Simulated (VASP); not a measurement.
CaHCl (strained measured structure): one PBE single-point calculation in two programs

```
Ca H Cl
1.0
     3.94675    0.00000    0.00000
     0.00000    3.94675    0.00000
     0.00000    0.00000    6.52130
Ca H Cl
2 2 2
Direct
  0.00000 0.50000 0.19530
  0.50000 0.00000 0.80470
  0.00000 0.00000 0.00000
  0.50000 0.50000 0.00000
  0.00000 0.50000 0.64904
  0.50000 0.00000 0.35096
```

The two codes use different PAW datasets and cutoffs. VASP's cell holds 36 valence electrons and the unnamed code's 36. The unnamed code's stress includes a Pulay correction; VASP's doesn't.

Cutoffs: 520 eV in VASP, 420 eV in the unnamed code. k meshes: 6×6×4 and 6×6×4.

|  | VASP | unnamed code |
| --- | --- | --- |
| gap between bands v and c | 3.98 eV | 3.97 eV |
| least direct gap | 4.02 eV | 4.01 eV |
| pressure | -0.2 GPa | -0.3 GPa |
| largest force | 0.06 eV/Å | 0.06 eV/Å |

Band v is the last that the valence electrons fill when counted band by band, and c is the next. Levels in eV from the top of v, the unnamed code:

| point | v−1 | v | c | c+1 |
| --- | --- | --- | --- | --- |
| Γ | -1.21 | -0.08 | 4.47 | 4.97 |
| X | -0.17 | -0.17 | 5.13 | 5.13 |
| M | -0.84 | -0.84 | 4.46 | 4.46 |
| Z | -0.16 | -0.04 | 3.97 | 4.71 |
| R | -0.57 | -0.57 | 5.36 | 5.36 |
| A | -0.49 | -0.49 | 5.50 | 5.50 |

VASP:

```
point    v−1      v     c   c+1
    Γ  -1.21  -0.08  4.47  4.97
    X  -0.17  -0.17  5.13  5.13
    M  -0.83  -0.83  4.47  4.47
    Z  -0.16  -0.05  3.98  4.71
    R  -0.57  -0.57  5.37  5.37
    A  -0.49  -0.49  5.51  5.51
```

Forces (eV/Å), VASP:

```tsv
atom	Fx	Fy	Fz
Ca	0.000	0.000	-0.055
Ca	0.000	0.000	0.055
H	0.000	0.000	0.000
H	0.000	0.000	0.000
Cl	0.000	0.000	0.024
Cl	0.000	0.000	-0.024
```

unnamed code:

```json
{"atom": "Ca", "Fx": "0.000", "Fy": "0.000", "Fz": "-0.057"}
{"atom": "Ca", "Fx": "0.000", "Fy": "0.000", "Fz": "0.057"}
{"atom": "H", "Fx": "0.000", "Fy": "0.000", "Fz": "0.000"}
{"atom": "H", "Fx": "0.000", "Fy": "0.000", "Fz": "0.000"}
{"atom": "Cl", "Fx": "0.000", "Fy": "0.000", "Fz": "0.027"}
{"atom": "Cl", "Fx": "0.000", "Fy": "0.000", "Fz": "-0.027"}
```

Timing: the PBE single point behind this (6 atoms in its input) needed 84 s (wall time) on one MPI rank of Intel Xeon Platinum 8488C. Command: `mpirun -np 1 vasp_std`. The host was shared with other jobs.
